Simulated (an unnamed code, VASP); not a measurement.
## CuCl in two plane-wave programs

Wanted: the spread between two codes on one cell, functional and k mesh. The cell is taken from a series of runs on this material, whose earlier steps may have relaxed, scaled, displaced or heated it; both programs get it as it stands.

Main program and level: unnamed code; plane waves, with VASP 6.6.1 beside it; LDA.

## (1) The starting structure

The structure is cubic, space group F-43m (No. 216). The conventional cell has a = 5.208 Å, b = 5.208 Å, c = 5.208 Å, α = 90.00°, β = 90.00°, γ = 90.00°. Cu has 4 Cl at 2.25 to 2.26 Å nearest. Cl has 4 Cu at 2.25 to 2.26 Å nearest. Farther neighbours and most contacts between anions are not listed.

Coordinates:

```cif
data_structure
_symmetry_space_group_name_H-M 'P 1'
_symmetry_Int_Tables_number 1
_cell_length_a 3.6823
_cell_length_b 3.6823
_cell_length_c 3.6823
_cell_angle_alpha 60.004
_cell_angle_beta 60.004
_cell_angle_gamma 60.004
_cell_volume 35.31
loop_
_atom_site_label
_atom_site_type_symbol
_atom_site_fract_x
_atom_site_fract_y
_atom_site_fract_z
_atom_site_occupancy
Cu1 Cu 0.99149 0.99149 0.99149 1
Cl2 Cl 0.24149 0.24149 0.24149 1
```

## (2) VASP: zone-centre phonons, LDA

Second derivatives magnify differences that forces hide, and they need a tight electronic threshold.

Lines of VASP's logs that name or quote its potential files are left out.

INCAR

```
SYSTEM = CuCl
PREC = Accurate
ENCUT = 600
EDIFF = 1E-08
NELM = 120
ISMEAR = 0
SIGMA = 0.01
LREAL = .FALSE.
ALGO = Normal
GGA = PW92
NBANDS = 15
LASPH = .TRUE.
LORBIT = 11
LWAVE = .FALSE.
LCHARG = .FALSE.
ISIF = 2
IBRION = 8
LEPSILON = .TRUE.
GGA_COMPAT = .FALSE.
EFERMI = MIDGAP
KPAR = 2
```

POSCAR

```
CuCl
1.0
    1.8412599105      1.0630517417      3.0065194026
   -1.8412599105      1.0630517417      3.0065194026
    0.0000000000     -2.1261039732      3.0065192294
Cu Cl
1 1
Direct
    0.9914899888      0.9914899888      0.9914899888
    0.2414899888      0.2414899888      0.2414899888
```

KPOINTS

```
Automatic mesh
0
Gamma
9 9 9
0 0 0
```

PAW data sets: Cu and Cl (LDA family, release 64).

The run is started by

```bash
$ mpirun -np 2 vasp_std
```

Numbers of over 12 decimals in the logs are rounded to 6 here.

The program printed:

```text
[banner, memory and clock lines left out]
running    2 mpi-ranks, on    1 nodes
 distrk:  each k-point on    1 cores,    2 groups
 distr:  one band on    1 cores,    1 groups

 POSCAR found type information on POSCAR CuCl
 POSCAR found :  2 types and       2 ions
|                                                                             |
|               ----> ADVICE to this user running VASP <----                  |
|                                                                             |
|     You enforced a specific xc type in the INCAR file but a different       |
|     [... a line on the potential file left out ...]
|     I HOPE YOU KNOW WHAT YOU ARE DOING!                                     |
|                                                                             |

 LDA part: xc-table for (Slater(with rela. corr.)+PW92), standard interpolation
 POSCAR, INCAR and KPOINTS ok, starting setup
 FFT: planning ... GRIDC
 FFT: planning ... GRID_SOFT
 FFT: planning ... GRID
 WAVECAR not read
 entering main loop
       N       E                     dE             d eps       ncg     rms          rms(c)
DAV:   1     0.121983945521E+03    0.12198E+03   -0.95116E+03  2587   0.177E+03
DAV:   2     0.258955583550E+01   -0.11939E+03   -0.10981E+03  2739   0.305E+02
DAV:   3    -0.781012738078E+01   -0.10400E+02   -0.10232E+02  3306   0.919E+01
DAV:   4    -0.807837266098E+01   -0.26825E+00   -0.26794E+00  3013   0.139E+01
DAV:   5    -0.808913528893E+01   -0.10763E-01   -0.10762E-01  3766   0.311E+00    0.650E+00
DAV:   6    -0.793852904926E+01    0.15061E+00   -0.22785E+00  2879   0.465E+01    0.393E+00
DAV:   7    -0.781079811245E+01    0.12773E+00   -0.65806E-01  2837   0.261E+01    0.216E+00
DAV:   8    -0.780441042185E+01    0.63877E-02   -0.17199E-02  3465   0.127E+00    0.654E-01
DAV:   9    -0.780262437966E+01    0.17860E-02   -0.48733E-03  3423   0.229E+00    0.465E-02
DAV:  10    -0.780265891916E+01   -0.34539E-04   -0.54693E-04  3851   0.329E-01    0.232E-02
DAV:  11    -0.780266466078E+01   -0.57416E-05   -0.39930E-05  4217   0.942E-02    0.120E-02
DAV:  12    -0.780266240535E+01    0.22554E-05   -0.47725E-06  3809   0.245E-02    0.853E-03
DAV:  13    -0.780266190719E+01    0.49816E-06   -0.15975E-06  4136   0.343E-02    0.245E-03
DAV:  14    -0.780266190524E+01    0.19513E-08   -0.22503E-07  4154   0.613E-03    0.215E-04
DAV:  15    -0.780266190667E+01   -0.14247E-08   -0.64058E-09  2031   0.158E-03
   1 F= -.78026619E+01 E0= -.78026619E+01  d E =0.000000E+00
 Linear response reoptimize wavefunctions to high precision
DAV:   1    -0.780266190566E+01    0.10114E-08   -0.45819E-09  3246   0.203E-03
DAV:   2    -0.780266190568E+01   -0.23647E-10   -0.47715E-10  1667   0.175E-04
 Linear response G [H, r] |phi>, progress :
  Direction:   1
       N       E                     dE             d eps       ncg     rms
RMM:   1    -0.502714442680E+02   -0.50271E+02   -0.19265E+01  3604   0.289E+02
RMM:   2    -0.515347034921E+02   -0.12633E+01   -0.10861E+01  4156   0.565E+01
RMM:   3    -0.535233879164E+02   -0.19887E+01   -0.74071E+00  4538   0.208E+01
RMM:   4    -0.537261868208E+02   -0.20280E+00   -0.60138E-01  4619   0.576E+00
RMM:   5    -0.537433365181E+02   -0.17150E-01   -0.40791E-02  4608   0.157E+00
RMM:   6    -0.537446498218E+02   -0.13133E-02   -0.42458E-03  4612   0.479E-01
RMM:   7    -0.537447670841E+02   -0.11726E-03   -0.32516E-04  4636   0.156E-01
RMM:   8    -0.537447664734E+02    0.61067E-06    0.40408E-04  4641   0.523E-02
RMM:   9    -0.537447679329E+02   -0.14595E-05    0.47379E-04  4732   0.184E-02
RMM:  10    -0.537447602001E+02    0.77328E-05    0.56581E-04  4807   0.741E-03
RMM:  11    -0.537447654842E+02   -0.52840E-05    0.51495E-04  4768   0.352E-03
RMM:  12    -0.537447643053E+02    0.11788E-05    0.52696E-04  4524   0.230E-03
RMM:  13    -0.537447575877E+02    0.67176E-05    0.59423E-04  4204   0.186E-03
RMM:  14    -0.537447586556E+02   -0.10678E-05    0.58358E-04  3782   0.172E-03
RMM:  15    -0.537447642587E+02   -0.56032E-05    0.52758E-04  3218   0.166E-03
RMM:  16    -0.537447604931E+02    0.37657E-05    0.56520E-04  3014   0.166E-03
RMM:  17    -0.537447617814E+02   -0.12883E-05    0.55236E-04  2902   0.165E-03
 Linear response G [H, r] |phi>, progress :
  Direction:   2
       N       E                     dE             d eps       ncg     rms
RMM:   1    -0.524955036700E+02   -0.52496E+02   -0.21408E+01  3470   0.287E+02
RMM:   2    -0.533077705514E+02   -0.81227E+00   -0.11365E+01  4211   0.580E+01
RMM:   3    -0.553581912888E+02   -0.20504E+01   -0.74863E+00  4580   0.216E+01
RMM:   4    -0.555674424519E+02   -0.20925E+00   -0.57854E-01  4621   0.586E+00
RMM:   5    -0.555845220591E+02   -0.17080E-01   -0.38773E-02  4690   0.153E+00
RMM:   6    -0.555856308482E+02   -0.11088E-02   -0.39235E-03  4615   0.462E-01
[...]
RMM:  11    -0.486675084738E+00   -0.67361E-06   -0.20265E-07 20519   0.995E-04    0.855E-05
RMM:  12    -0.486674784993E+00    0.29975E-06   -0.40705E-09 19326   0.345E-04    0.288E-05
RMM:  13    -0.486674819153E+00   -0.34161E-07   -0.48810E-09 18072   0.156E-04    0.382E-06
 change of polarisation eV/A/(eV/A) component  1 :     0.942    -0.000     0.000
 dielectric tensor                  component  1 :     5.827    -0.000     0.000
 Linear response to external field, progress :
  Direction:   2
[...]
dielectric tensor                  component  3 :    -0.248    -1.029     5.827
 Linear response DOF=           4
 Linear response progress:
  Degree of freedom:   1/  4
       N       E                     dE             d eps       ncg     rms          rms(c)
RMM:   1    -0.246803549466E+00   -0.24680E+00   -0.17420E-01 14741   0.777E+00
RMM:   2    -0.246871640903E+00   -0.68091E-04   -0.10205E-02 15858   0.129E+00    0.692E-02
RMM:   3    -0.247371507211E+00   -0.49987E-03   -0.16754E-03 17992   0.317E-01    0.455E-02
RMM:   4    -0.247663861493E+00   -0.29235E-03   -0.84823E-05 18967   0.749E-02    0.789E-03
RMM:   5    -0.247734067849E+00   -0.70206E-04   -0.76636E-06 19172   0.217E-02    0.202E-03
RMM:   6    -0.247730080253E+00    0.39876E-05   -0.53592E-07 19013   0.652E-03    0.613E-04
RMM:   7    -0.247731727047E+00   -0.16468E-05   -0.10168E-07 19233   0.210E-03    0.303E-04
RMM:   8    -0.247731291836E+00    0.43521E-06   -0.24975E-08 18778   0.779E-04    0.927E-05
RMM:   9    -0.247731047782E+00    0.24405E-06   -0.25770E-09 18659   0.357E-04    0.185E-05
RMM:  10    -0.247730987067E+00    0.60715E-07   -0.25083E-09 19132   0.155E-04    0.993E-06
RMM:  11    -0.247730936996E+00    0.50071E-07   -0.21548E-09 19342   0.782E-05    0.225E-06
RMM:  12    -0.247730945035E+00   -0.80384E-08   -0.41412E-09 19725   0.536E-05    0.143E-06
 first order change of Fermi-energy   0.17417E-04
 force on displaced ion       1 direction 1 :  -3.068  -0.003   0.000
 Born effective charge ion    1 direction 1 :   1.040  -0.001  -0.000
 Linear response progress:
  Degree of freedom:   2/  4
       N       E                     dE             d eps       ncg     rms          rms(c)
RMM:   1    -0.246836496487E+00   -0.24684E+00   -0.17461E-01  3442   0.776E+00
RMM:   2    -0.246871137404E+00   -0.34641E-04   -0.10095E-02  3674   0.129E+00    0.696E-02
RMM:   3    -0.247371252222E+00   -0.50011E-03   -0.16858E-03  4187   0.317E-01    0.454E-02
RMM:   4    -0.247651644751E+00   -0.28039E-03   -0.81114E-05  4394   0.745E-02    0.938E-03
RMM:   5    -0.247735430340E+00   -0.83786E-04   -0.81441E-06  4435   0.235E-02    0.215E-03
RMM:   6    -0.247733294016E+00    0.21363E-05   -0.85553E-07  4252   0.712E-03    0.151E-03
RMM:   7    -0.247729587112E+00    0.37069E-05   -0.16821E-07  4335   0.377E-03    0.472E-04
RMM:   8    -0.247732030743E+00   -0.24436E-05    0.28630E-08  4348   0.121E-03    0.215E-04
RMM:   9    -0.247731573159E+00    0.45758E-06   -0.76030E-09  4495   0.431E-04    0.311E-05
RMM:  10    -0.247731441095E+00    0.13206E-06   -0.50201E-09  4373   0.184E-04    0.156E-05
RMM:  11    -0.247731387382E+00    0.53713E-07   -0.37609E-09  4458   0.922E-05    0.272E-06
RMM:  12    -0.247731373539E+00    0.13842E-07   -0.15543E-09  4521   0.590E-05    0.109E-06
RMM:  13    -0.247731374016E+00   -0.47705E-09   -0.13870E-09  4348   0.469E-05    0.465E-07
 first order change of Fermi-energy   0.69647E+00
 force on displaced ion       1 direction 3 :   0.000   0.000  -3.078
 Born effective charge ion    1 direction 3 :   0.000  -0.000   1.038
 Linear response progress:
  Degree of freedom:   3/  4
       N       E                     dE             d eps       ncg     rms          rms(c)
RMM:   1    -0.186731419283E+00   -0.18673E+00    0.38850E-02 26734   0.392E+00
RMM:   2    -0.182586771018E+00    0.41446E-02   -0.12698E-02 17875   0.131E+00    0.111E-01
RMM:   3    -0.183327130301E+00   -0.74036E-03   -0.27155E-03 19193   0.412E-01    0.486E-02
RMM:   4    -0.183653455739E+00   -0.32633E-03   -0.16950E-04 19895   0.111E-01    0.172E-02
RMM:   5    -0.183833791508E+00   -0.18034E-03   -0.19269E-05 19382   0.370E-02    0.681E-03
RMM:   6    -0.183801509166E+00    0.32282E-04   -0.23761E-06 19738   0.111E-02    0.317E-03
RMM:   7    -0.183812217060E+00   -0.10708E-04   -0.16787E-07 19975   0.375E-03    0.524E-04
RMM:   8    -0.183817150019E+00   -0.49330E-05   -0.42262E-08 19800   0.127E-03    0.436E-04
RMM:   9    -0.183818808725E+00   -0.16587E-05   -0.26232E-08 19266   0.532E-04    0.770E-05
RMM:  10    -0.183818509725E+00    0.29900E-06   -0.39382E-09 19481   0.235E-04    0.664E-05
RMM:  11    -0.183817590072E+00    0.91965E-06    0.17202E-09 19728   0.184E-04    0.563E-05
RMM:  12    -0.183817638583E+00   -0.48511E-07   -0.35757E-09 20494   0.856E-05    0.267E-05
RMM:  13    -0.183817779790E+00   -0.14121E-06   -0.37253E-09 19431   0.643E-05    0.101E-05
RMM:  14    -0.183817817369E+00   -0.37579E-07   -0.27062E-09 20531   0.542E-05    0.105E-06
RMM:  15    -0.183817814058E+00    0.33103E-08   -0.26389E-09 18509   0.486E-05    0.529E-07
 first order change of Fermi-energy  -0.87117E-04
 force on displaced ion       2 direction 1 :  -3.080  -0.008   0.001
 Born effective charge ion    2 direction 1 :  -1.046   0.001   0.000
 Linear response progress:
  Degree of freedom:   4/  4
       N       E                     dE             d eps       ncg     rms          rms(c)
RMM:   1    -0.186547526307E+00   -0.18655E+00    0.40341E-02  6072   0.394E+00
RMM:   2    -0.182522108076E+00    0.40254E-02   -0.13073E-02  4155   0.134E+00    0.114E-01
RMM:   3    -0.183299200381E+00   -0.77709E-03   -0.29541E-03  4433   0.431E-01    0.487E-02
RMM:   4    -0.183634813989E+00   -0.33561E-03   -0.19167E-04  4566   0.118E-01    0.181E-02
RMM:   5    -0.183832325274E+00   -0.19751E-03   -0.21568E-05  4447   0.395E-02    0.718E-03
RMM:   6    -0.183798592445E+00    0.33733E-04   -0.30459E-06  4561   0.118E-02    0.349E-03
RMM:   7    -0.183808875914E+00   -0.10283E-04   -0.30534E-07  4574   0.409E-03    0.563E-04
RMM:   8    -0.183813109685E+00   -0.42338E-05   -0.12855E-08  4284   0.156E-03    0.476E-04
RMM:   9    -0.183815770600E+00   -0.26609E-05    0.57600E-09  4218   0.795E-04    0.206E-04
RMM:  10    -0.183816205231E+00   -0.43463E-06    0.47699E-09  4665   0.343E-04    0.119E-04
RMM:  11    -0.183814910657E+00    0.12946E-05   -0.11748E-08  4436   0.231E-04    0.967E-05
RMM:  12    -0.183815063126E+00   -0.15247E-06   -0.73162E-09  4543   0.938E-05    0.222E-05
RMM:  13    -0.183815228462E+00   -0.16534E-06   -0.68835E-09  4555   0.613E-05    0.897E-06
RMM:  14    -0.183815248064E+00   -0.19602E-07   -0.76836E-09  4759   0.461E-05    0.197E-06
RMM:  15    -0.183815251668E+00   -0.36041E-08   -0.77772E-09  4492   0.409E-05    0.420E-07
 first order change of Fermi-energy  -0.69589E+00
 force on displaced ion       2 direction 3 :   0.000   0.000  -3.080
 Born effective charge ion    2 direction 3 :   0.000   0.000  -1.044
 Born effective charges drift removed
 Linear response finished
```

OUTCAR, selected parts (step 2):

```text
ion  position               nearest neighbor table
   1  0.991  0.991  0.991-   2 2.25   2 2.26   2 2.26   2 2.26
   2  0.241  0.241  0.241-   1 2.25   1 2.26   1 2.26   1 2.26

  LATTYP: Found a trigonal (rhomboedric) cell.
 ALAT       =     3.6823193753
 COS(alpha) =     0.4999455639

 Subroutine GETGRP returns: Found  6 space group operations
 (whereof  6 operations were pure point group operations)

The static configuration has the point symmetry C_3v.

 Found     85 irreducible k-points:

   k-points           NKPTS =     85   k-points in BZ     NKDIM =     85   number of bands    NBANDS=     15

   dimension x,y,z NGX =    30 NGY =   30 NGZ =   30
   dimension x,y,z NGXF=    60 NGYF=   60 NGZF=   60

   ENCUT  =  600.0 eV  44.10 Ry    6.64 a.u.   7.35  7.35  7.35*2*pi/ulx,y,z

   NELECT =      18.0000    total number of electrons

 k-points in reciprocal lattice and weights: Automatic mesh
   0.00000000  0.00000000  0.00000000       0.001
   0.11111111 -0.00000000  0.00000000       0.008
   0.22222222 -0.00000000  0.00000000       0.008
   0.33333333 -0.00000000  0.00000000       0.008
   0.44444444 -0.00000000  0.00000000       0.008
   0.11111111  0.11111111  0.00000000       0.008
   0.22222222  0.11111111  0.00000000       0.016
   0.33333333  0.11111111  0.00000000       0.016
   0.44444444  0.11111111  0.00000000       0.016
[...]
0.44444444  0.44444444  0.44444444       0.003
  -0.44444444  0.44444444  0.44444444       0.008

 average (electrostatic) potential at core
       1 -66.2334       2 -96.3092

  Total        0.0646443      0.0646443      0.0667613      0.0000000     -0.0000000      0.0000000
  in kB        2.9332966      2.9332966      3.0293563      0.0000000     -0.0000000      0.0000000
  external PRESSURE =       2.9653165 kB  Pullay stress =       0.0000000 kB

  energy-cutoff  :      600.00
  volume of cell :       35.31
      direct lattice vectors                 reciprocal lattice vectors
     1.841259911  1.063051742  3.006519403     0.271553189  0.156781301  0.110870186
    -1.841259911  1.063051742  3.006519403    -0.271553189  0.156781301  0.110870186
     0.000000000 -2.126103973  3.006519229     0.000000000 -0.313562619  0.110870160

 POSITION                                       TOTAL-FORCE (eV/Angst)
 -----------------------------------------------------------------------------------
      0.00000     -0.00000      8.94280         0.000000      0.000000     -0.000511
      0.00000     -0.00000      2.17813         0.000000     -0.000000      0.000511
 -----------------------------------------------------------------------------------
    total drift:                                0.000000      0.000000     -0.000085

 MACROSCOPIC STATIC DIELECTRIC TENSOR (including local field effects in DFT)
 ------------------------------------------------------
           5.827291     0.000000     0.000000
           0.000000     5.827291     0.000000
           0.000000     0.000000     5.826885
 ------------------------------------------------------

 PIEZOELECTRIC TENSOR (including local field effects)  for field in x, y, z        (C/m^2)
          XX          YY          ZZ          XY          YZ          ZX
  --------------------------------------------------------------------------------
  x     0.00000     0.00000     0.00000     0.28530     0.00000     0.20176
  y     0.28530    -0.28530     0.00000     0.00000     0.20176     0.00000
  z     0.20114     0.20114    -0.40499     0.00000     0.00000     0.00000

 BORN EFFECTIVE CHARGES (including local field effects) (in |e|, cummulative output)
 ---------------------------------------------------------------------------------
 ion    1
    1     1.04268    -0.00000     0.00000
    2     0.00000     1.04268    -0.00000
    3     0.00000    -0.00000     1.04537
 ion    2
    1    -1.04268     0.00000     0.00000
    2     0.00000    -1.04268     0.00000
    3     0.00000     0.00000    -1.04537

 Eigenvectors and eigenvalues of the dynamical matrix
 ----------------------------------------------------

   1 f  =    5.751076 THz    36.135076 2PiTHz  191.835243 cm-1    23.784528 meV
             X         Y         Z           dx          dy          dz
      0.000000 -0.000000  8.942801     0.000000    0.000000   -0.598304
      0.000000 -0.000000  2.178133    -0.000000   -0.000000    0.801270

   2 f  =    5.743973 THz    36.090448 2PiTHz  191.598320 cm-1    23.755153 meV
             X         Y         Z           dx          dy          dz
      0.000000 -0.000000  8.942801     0.597840   -0.000000   -0.000000
      0.000000 -0.000000  2.178133    -0.801616   -0.000000   -0.000000

   3 f  =    5.743973 THz    36.090448 2PiTHz  191.598320 cm-1    23.755153 meV
             X         Y         Z           dx          dy          dz
      0.000000 -0.000000  8.942801     0.000000    0.597840    0.000000
      0.000000 -0.000000  2.178133    -0.000000   -0.801616   -0.000000

   4 f/i=    0.000885 THz     0.005563 2PiTHz    0.029535 cm-1     0.003662 meV
             X         Y         Z           dx          dy          dz
      0.000000 -0.000000  8.942801    -0.000000   -0.000000    0.801270
      0.000000 -0.000000  2.178133    -0.000000   -0.000000    0.598304

   5 f/i=    0.004207 THz     0.026434 2PiTHz    0.140332 cm-1     0.017399 meV
             X         Y         Z           dx          dy          dz
      0.000000 -0.000000  8.942801     0.182632    0.780534    0.000000
      0.000000 -0.000000  2.178133     0.136206    0.582117    0.000000

   6 f/i=    0.004207 THz     0.026434 2PiTHz    0.140332 cm-1     0.017399 meV
             X         Y         Z           dx          dy          dz
      0.000000 -0.000000  8.942801    -0.780534    0.182632    0.000000
      0.000000 -0.000000  2.178133    -0.582117    0.136206    0.000000

 MACROSCOPIC STATIC DIELECTRIC TENSOR IONIC CONTRIBUTION
 ------------------------------------------------------
           1.814418     0.000000    -0.000000
           0.000000     1.814418    -0.000000
          -0.000000    -0.000000     1.818680
 ------------------------------------------------------

 ELASTIC MODULI CONTR FROM IONIC RELAXATION (kBar)
 Direction    XX          YY          ZZ          XY          YZ          ZX
 --------------------------------------------------------------------------------
 XX        -401.9522    130.8387    269.6198     -0.0000   -193.4225     -0.0000
 YY         130.8387   -401.9523    269.6198      0.0000    193.4225      0.0000
 ZZ         269.6198    269.6198   -536.2686     -0.0000      0.0000     -0.0000
 XY          -0.0000      0.0000     -0.0000   -266.3954     -0.0000   -179.6112
 YZ        -193.4225    193.4225      0.0000     -0.0000   -140.4388     -0.0000
 ZX          -0.0000      0.0000     -0.0000   -179.6112     -0.0000   -121.0988
 --------------------------------------------------------------------------------

 PIEZOELECTRIC TENSOR IONIC CONTR  for field in x, y, z        (C/m^2)
          XX          YY          ZZ          XY          YZ          ZX
  --------------------------------------------------------------------------------
  x    -0.00000     0.00000    -0.00000    -0.65419    -0.00000    -0.44107
  y    -0.65419     0.65419    -0.00000    -0.00000    -0.47499    -0.00000
  z    -0.46721    -0.46721     0.92927     0.00000    -0.00000     0.00000
```

This run has no spin polarisation, so a moment on Cu, if there is one, isn't seen. With a direct gap this small, the dielectric response converges slowly with the mesh, so tensor and charges are uncertain; a mesh that holds the point of the least gap tends to give too large a tensor.

(Part 1 of 2 ends here.)

[Lines on the potential files, build, host, timing and source positions are cut from VASP's logs without a mark.]

[Logs are printed without paths, hosts, clocks, repeated set-up lines and the standing remarks that a program may print on its own settings, such as how far it seeks lower states.]

[Hosts, paths, dates, database ids (printed as entryN), source tags and the programs' standing remarks are cut or masked in the printed files.]

[VASP runs that did not converge can be left out without a line of their own.]
